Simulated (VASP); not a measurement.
# YSe (Fm-3m) in VASP: a series of runs

Runs on YSe. Level: PBE. Tasks: single point, relaxation of cell and atoms.

Program: VASP 6.6.1. These are calculated values, not measurements. Logs are shortened: lines on timing, memory, paths and dates and some standing lists are left out, and cuts for length are marked.

**1. The cell of the first run**

Symmetry: Fm-3m, No. 225, cubic system. The conventional cell has a = 5.770 Å, b = 5.770 Å, c = 5.770 Å, α = 90.00°, β = 90.00°, γ = 90.00°. Within 3.8 Å of Y (site symmetry m-3m) lie 6 Se at 2.88 Å. Within 3.8 Å of Se (site symmetry m-3m) lie 6 Y at 2.88 Å.

**2. Single point, PBE**

File INCAR:

```
SYSTEM = YSe
PREC = Accurate
ENCUT = 520
EDIFF = 1E-7
ISMEAR = -1
SIGMA = 0.05
LREAL = .False.
LASPH = .True.
NELM = 100
ALGO = Normal
ISIF = 2
LWAVE = .False.
LCHARG = .False.
GGA = PE
NBANDS = 16
```

File KPOINTS:

```
Automatic mesh
0
Gamma
  12 12 12
  0 0 0
```

File POSCAR:

```
YSe
1.0
    0.0000000000      2.8848246711      2.8848246711
    2.8848246711      0.0000000000      2.8848246711
    2.8848246711      2.8848246711      0.0000000000
Y Se
1 1
Direct
    0.5000000000      0.5000000000      0.5000000000
    0.0000000000      0.0000000000      0.0000000000
```

Potentials or basis: VASP PAW PBE potentials, release 64 (Y_sv, Se).

Started as:

```
$ cat potpaw_PBE.64/Y_sv/POTCAR potpaw_PBE.64/Se/POTCAR > POTCAR
$ mpirun -np 1 vasp_std > vasp.out
```

OUTCAR:

```text
SYSTEM = YSe
   PREC = Accurate
   ENCUT = 520
   EDIFF = 1E-7
   ISMEAR = -1
   LREAL = .False.
   LASPH = .True.
   NELM = 100
   ISIF = 2
   GGA = PE

 ion  position               nearest neighbor table
   1  0.500  0.500  0.500-   2 2.88   2 2.88   2 2.88   2 2.88   2 2.88   2 2.88
   2  0.000  0.000  0.000-   1 2.88   1 2.88   1 2.88   1 2.88   1 2.88   1 2.88

  LATTYP: Found a face centered cubic cell.
 ALAT       =     5.7696493422

  Lattice vectors:

 A1 = (   0.0000000000,   2.8848246711,   2.8848246711)
 A2 = (   2.8848246711,   0.0000000000,   2.8848246711)
 A3 = (   2.8848246711,   2.8848246711,   0.0000000000)

Analysis of symmetry for initial positions (statically):
=====================================================================
 Subroutine PRICEL returns:
 Original cell was already a primitive cell.

 Routine SETGRP: Setting up the symmetry group for a
 face centered cubic supercell.

 Subroutine GETGRP returns: Found 48 space group operations
 (whereof 48 operations were pure point group operations)
 out of a pool of 48 trial point group operations.

The static configuration has the point symmetry O_h .

Analysis of symmetry for dynamics (positions and initial velocities):
=====================================================================
 Subroutine PRICEL returns:
 Original cell was already a primitive cell.

 Routine SETGRP: Setting up the symmetry group for a
 face centered cubic supercell.

 Subroutine GETGRP returns: Found 48 space group operations
 (whereof 48 operations were pure point group operations)
 out of a pool of 48 trial point group operations.

The dynamic configuration has the point symmetry O_h .

 Subroutine INISYM returns: Found 48 space group operations
 (whereof 48 operations are pure point group operations),
 and found     1 'primitive' translations

----------------------------------------------------------------------------------------

                                     Primitive cell

  volume of cell :      48.0163

  direct lattice vectors                    reciprocal lattice vectors
     0.000000000  2.884824671  2.884824671    -0.173320758  0.173320758  0.173320758
     2.884824671  0.000000000  2.884824671     0.173320758 -0.173320758  0.173320758
     2.884824671  2.884824671  0.000000000     0.173320758  0.173320758 -0.173320758

  length of vectors
     4.079758175  4.079758175  4.079758175     0.300200360  0.300200360  0.300200360

  position of ions in fractional coordinates (direct lattice)
     0.500000000  0.500000000  0.500000000
     0.000000000  0.000000000  0.000000000

  ion indices of the primitive-cell ions
   primitive index   ion index
                 1           1
                 2           2

----------------------------------------------------------------------------------------

 KPOINTS: Automatic mesh

Automatic generation of k-mesh.
 Grid dimensions read from file:
 generate k-points for:   12   12   12

 Generating k-lattice:

  Cartesian coordinates                     Fractional coordinates (reciprocal lattice)
    -0.014443397  0.014443397  0.014443397     0.083333333  0.000000000  0.000000000
     0.014443397 -0.014443397  0.014443397     0.000000000  0.083333333  0.000000000
     0.014443397  0.014443397 -0.014443397     0.000000000  0.000000000  0.083333333

  Length of vectors
     0.025016697  0.025016697  0.025016697

  Shift w.r.t. Gamma in fractional coordinates (k-lattice)
     0.000000000  0.000000000  0.000000000

 Subroutine IBZKPT returns following result:
 ===========================================

 Found     72 irreducible k-points:

 Following reciprocal coordinates:
            Coordinates               Weight
  0.000000  0.000000  0.000000      1.000000
  0.083333  0.000000  0.000000      8.000000
  0.166667  0.000000  0.000000      8.000000
  0.250000  0.000000  0.000000      8.000000
  0.333333  0.000000  0.000000      8.000000
  0.416667  0.000000  0.000000      8.000000
[... 16 lines left out ...]
  0.500000  0.166667  0.000000     24.000000
 -0.416667  0.166667  0.000000     24.000000
 [... further k-points ...]
   k-points           NKPTS =     72   k-points in BZ     NKDIM =     72   number of bands    NBANDS=     16
   number of dos      NEDOS =    301   number of ions     NIONS =      2
   total plane-waves  NPLWV =  27000
   dimension x,y,z NGX =    30 NGY =   30 NGZ =   30
   dimension x,y,z NGXF=    60 NGYF=   60 NGZF=   60
   ions per type =               1   1
   NGX,Y,Z   is equivalent  to a cutoff of  12.22, 12.22, 12.22 a.u.
   NGXF,Y,Z  is equivalent  to a cutoff of  24.45, 24.45, 24.45 a.u.
 SYSTEM =  YSe
   PREC   = accura    normal or accurate (medium, high low for compatibility)
   ISTART =      0    job   : 0-new  1-cont  2-samecut
   ICHARG =      2    charge: 1-file 2-atom 10-const
   ISPIN  =      1    spin polarized calculation?
   LNONCOLLINEAR =      F non collinear calculations
   LSORBIT =      F    spin-orbit coupling
   LASPH  =      T    aspherical Exc in radial PAW
   ENCUT  =  520.0 eV  38.22 Ry    6.18 a.u.   7.59  7.59  7.59*2*pi/ulx,y,z
   NELM   =    100;   NELMIN=  2; NELMDL= -5     # of ELM steps
   EDIFF  = 0.1E-06   stopping-criterion for ELM
   LREAL  =      F    real-space projection
   EDIFFG = 0.1E-05   stopping-criterion for IOM
   NSW    =      0    number of steps for IOM
   IBRION =     -1    ionic relax: 0-MD 1-quasi-New 2-CG
   NFREE  =      0    steps in history (QN), initial steepest desc. (CG)
   ISIF   =      2    stress and relaxation
   ISYM   =      2    0-nonsym 1-usesym 2-fastsym
   POTIM  = 0.5000    time-step for ionic-motion
   TEBEG  =    0.0;   TEEND  =   0.0 temperature during run
   PSTRESS=    0.0 pullay stress
   NELECT =      17.0000    total number of electrons
   NUPDOWN=      -1.0000    fix difference up-down
   EMIN   =  10.00;   EMAX   =-10.00  energy-range for DOS
   EFERMI =   0.00;   METHOD = LEGACY
   ISMEAR =    -1;   SIGMA  =   0.05  broadening in eV -4-tet -1-fermi 0-gaus
   EFERMI_NEDOS =   21; number of points for ismear=-14 and -15
   IALGO  =     38    algorithm
   IMIX   =      4    mixing-type and parameters
     AMIX     =   0.40;   BMIX     =  1.00
     AMIX_MAG =   1.60;   BMIX_MAG =  1.00
  volume/ion in A,a.u.               =      24.01       162.01
  Fermi-wavevector in a.u.,A,eV,Ry     =   1.158142  2.188571 18.249390  1.341292
  Thomas-Fermi vector in A             =   2.294747
   LORBIT       =      0    0 simple, 1 ext, 2 COOP (PROOUT), +10 PAW based schemes
   GGA     = PE    functional components
   LHFCALC =     F    Hartree Fock is set to
   AEXX    =    0.0000 exact exchange contribution
   IVDW    =     0    specifies the selected vdW correction
   LEPSILON=     F    determine dielectric tensor
   LRPA    =     F    only Hartree local field effects (RPA)
 non-spin polarized calculation
  energy-cutoff  :      520.00
  volume of cell :       48.02
 maximum number of plane-waves:      1308
   NGX = 15   NGY = 15   NGZ = 15

 number of electron      17.0000000 magnetization

 Free energy of the ion-electron system (eV)
  ---------------------------------------------------
  ext. energy  EPLUGINS =         0.00000000
  ---------------------------------------------------
  free energy    TOTEN  =       -13.49658178 eV

  energy without entropy =      -13.49043674  energy(sigma->0) =      -13.49350926

 E-fermi :   5.9279     XC(G=0): -10.1317

 val. band max:        5.9054841928   @ k =   0.1667   0.0000   0.0000
 cond. band min:       6.0265211841   @ k =  -0.1667   0.2500   0.0833
 fundamental gap:      0.1210369912
 Fermi energy:         5.9278831952

 k-point     1 :       0.0000    0.0000    0.0000
  band No.  band energies     occupation
      1     -37.8271      2.00000
      2     -17.7869      2.00000
      3     -17.7869      2.00000
      4     -17.7869      2.00000
      5      -9.2050      2.00000
      6       2.8721      2.00000
[... 8 lines left out ...]
     15      12.0692      0.00000
     16      17.6757      0.00000

 k-point     2 :       0.0833    0.0000    0.0000
  band No.  band energies     occupation
      1     -37.8262      2.00000
      2     -17.8052      2.00000
      3     -17.7880      2.00000
      4     -17.7880      2.00000
      5      -9.1440      2.00000
      6       2.4122      2.00000
[... 8 lines left out ...]
     15      12.3444      0.00000
     16      16.7585      0.00000

 k-point     3 :       0.1667    0.0000    0.0000
  band No.  band energies     occupation
      1     -37.8235      2.00000
      2     -17.8545      2.00000
      3     -17.7911      2.00000
      4     -17.7911      2.00000
      5      -8.9738      2.00000
      6       1.4976      2.00000
[... 8 lines left out ...]
     15      12.9780      0.00000
     16      15.5188      0.00000

 k-point     4 :       0.2500    0.0000    0.0000
  band No.  band energies     occupation
      1     -37.8199      2.00000
      2     -17.9202      2.00000
      3     -17.7953      2.00000
      4     -17.7953      2.00000
      5      -8.7312      2.00000
      6       0.5713      2.00000
[... 8 lines left out ...]
     15      13.0850      0.00000
     16      14.6983      0.00000
[... 324 lines left out ...]
 k-point    22 :       0.4167    0.1667    0.0000
  band No.  band energies     occupation
      1     -37.8133      2.00000
      2     -17.9837      2.00000
      3     -17.8256      2.00000
      4     -17.8205      2.00000
      5      -8.4308      2.00000
      6      -0.2030      2.00000
[... 8 lines left out ...]
     15      12.0274      0.00000
     16      13.2418      0.00000

 k-point    23 :       0.5000    0.1667    0.0000
  band No.  band energies     occupation
      1     -37.8115      2.00000
      2     -18.0113      2.00000
      3     -17.8360      2.00000
      4     -17.8180      2.00000
      5      -8.3060      2.00000
      6      -0.4502      2.00000
[... 8 lines left out ...]
     15      11.7816      0.00000
     16      13.0106      0.00000

 k-point    24 :      -0.4167    0.1667    0.0000
  band No.  band energies     occupation
      1     -37.8112      2.00000
      2     -18.0150      2.00000
      3     -17.8441      2.00000
      4     -17.8119      2.00000
      5      -8.2741      2.00000
      6      -0.5219      2.00000
[... 8 lines left out ...]
     15      12.4895      0.00000
     16      12.9549      0.00000

 [... further k-points ...]

------------------------ aborting loop because EDIFF is reached ----------------------------------------

  FORCE on cell =-STRESS in cart. coord.  units (eV):
  Direction    XX          YY          ZZ          XY          YZ          ZX
  --------------------------------------------------------------------------------------
  -------------------------------------------------------------------------------------
  Total        0.0026836      0.0026836      0.0026836     -0.0000000      0.0000000     -0.0000000
  in kB        0.0895456      0.0895456      0.0895456     -0.0000000      0.0000000     -0.0000000
  external PRESSURE =       0.0895456 kB  Pullay stress =       0.0000000 kB

 VOLUME and BASIS-vectors are now :
 -----------------------------------------------------------------------------
  energy-cutoff  :      520.00
  volume of cell :       48.02
      direct lattice vectors                 reciprocal lattice vectors
     0.000000000  2.884824671  2.884824671    -0.173320758  0.173320758  0.173320758
     2.884824671  0.000000000  2.884824671     0.173320758 -0.173320758  0.173320758
     2.884824671  2.884824671  0.000000000     0.173320758  0.173320758 -0.173320758

 POSITION                                       TOTAL-FORCE (eV/Angst)
 -----------------------------------------------------------------------------------
      2.88482      2.88482      2.88482         0.000000      0.000000      0.000000
      0.00000      0.00000      0.00000         0.000000      0.000000      0.000000
 -----------------------------------------------------------------------------------
    total drift:                                0.000000     -0.000000      0.000000

  FREE ENERGIE OF THE ION-ELECTRON SYSTEM (eV)
  ---------------------------------------------------
  free  energy   TOTEN  =       -13.4965817773 eV

  energy  without entropy=      -13.4904367380  energy(sigma->0) =      -13.49350926
```

Run time: 1.7 min. Hardware: 1 thread of Intel Xeon 8259CL, shared host; peak memory 0.22 GiB.

What came out:

```
Free energy            : -13.4966 eV
Pressure               : 0.0 GPa
Band gap on the k mesh : zero (an odd number of electrons rules out a gap without spin polarisation)
```

Levels at points of the mesh, in eV from the Fermi level:
```csv
k point,band 5,band 6,band 7,band 8,band 9,band 10,band 11,band 12,band 13,band 14
"(0.00, 0.00, 0.00)",-15.13,-3.06,-3.06,-3.06,-0.21,-0.21,-0.21,0.54,0.54,0.59
"(0.50, 0.00, 0.00)",-14.13,-6.81,-4.85,-4.85,1.66,2.21,2.21,2.28,5.51,5.51
"(0.50, 0.50, 0.00)",-14.55,-5.47,-3.91,-3.91,-2.10,1.61,2.35,3.06,3.06,3.28
```

Caveat: an odd number of electrons without spin polarisation forces a metal; a magnetic or distorted state may lie lower.

**3. Relaxation of cell and atoms, PBE**

This run uses another cell than the first one, of 23.85 Å³/atom.

File INCAR:

```
PREC = Accurate
ENCUT = 600
EDIFF = 1E-7
ISMEAR = -1
SIGMA = 0.05
LREAL = F
LASPH = T
NELM = 80
ALGO = Normal
ISIF = 3
LWAVE = F
LCHARG = F
GGA = PE
IBRION = 2
NSW = 80
EDIFFG = -0.01
```

File KPOINTS:

```
regular mesh
0
Gamma
  12 12 12
```

File POSCAR:

```
YSe
1.0
    0.0000000000      2.8783835000      2.8783835000
    2.8783835000      0.0000000000      2.8783835000
    2.8783835000      2.8783835000      0.0000000000
Y Se
1 1
Direct
    0.5000000000      0.5000000000      0.5000000000
    0.0000000000      0.0000000000      0.0000000000
```

Potentials or basis: VASP PAW PBE potentials, release 64 (Y_sv, Se).

Started as:

```
$ cat potpaw_PBE.64/Y_sv/POTCAR potpaw_PBE.64/Se/POTCAR > POTCAR
$ mpirun -np 1 vasp_std > vasp.out
```

Wall time 4.3 min (1 thread of Intel Xeon 8259CL, shared host); peak memory 0.28 GiB.

The run converged. Its results:

- Free energy: -13.4967 eV
- Relaxed volume: 24.01 Å³/atom
- Relaxed cell: a = 4.080 Å, b = 4.080 Å, c = 4.080 Å, α = 60.00°, β = 60.00°, γ = 60.00°
- Space group after relaxing (to 0.1 Å): Fm-3m (No. 225)
- Energy gained by relaxing: 0.3 meV/atom
- Ionic steps: 3
- Pressure after relaxing: 0.0 GPa
- Band gap on the k mesh: zero (an odd number of electrons rules out a gap without spin polarisation)

The path:
| step | energy change (eV) | largest force (eV/Å) | pressure (GPa) | volume (Å³) |
| --- | --- | --- | --- | --- |
| 1 | 0.0000 | 0.0000 | 0.54 | 47.70 |
| 2 | -0.0003 | 0.0000 | -0.38 | 48.26 |
| 3 | -0.0005 | 0.0000 | 0.01 | 48.02 |

Final structure:
```
Y Se
1.0
     0.00000    2.88490    2.88490
     2.88490    0.00000    2.88490
     2.88490    2.88490    0.00000
Y Se
1 1
Cartesian
  2.8849 2.8849 2.8849
  0.0000 0.0000 0.0000
```

Levels at points of the mesh, in eV from the Fermi level:
```tsv
k point	band 7	band 8	band 9	band 10	band 11	band 12
(0.00, 0.00, 0.00)	-3.06	-3.06	-0.21	-0.21	-0.21	0.54
(0.50, 0.00, 0.00)	-4.85	-4.85	1.66	2.21	2.21	2.28
(0.50, 0.50, 0.00)	-3.91	-3.91	-2.10	1.61	2.35	3.06
```

Caveat: an odd number of electrons without spin polarisation forces a metal; a magnetic or distorted state may lie lower.

The gap in the log of VASP goes by the Fermi energy; the results here count the filled bands.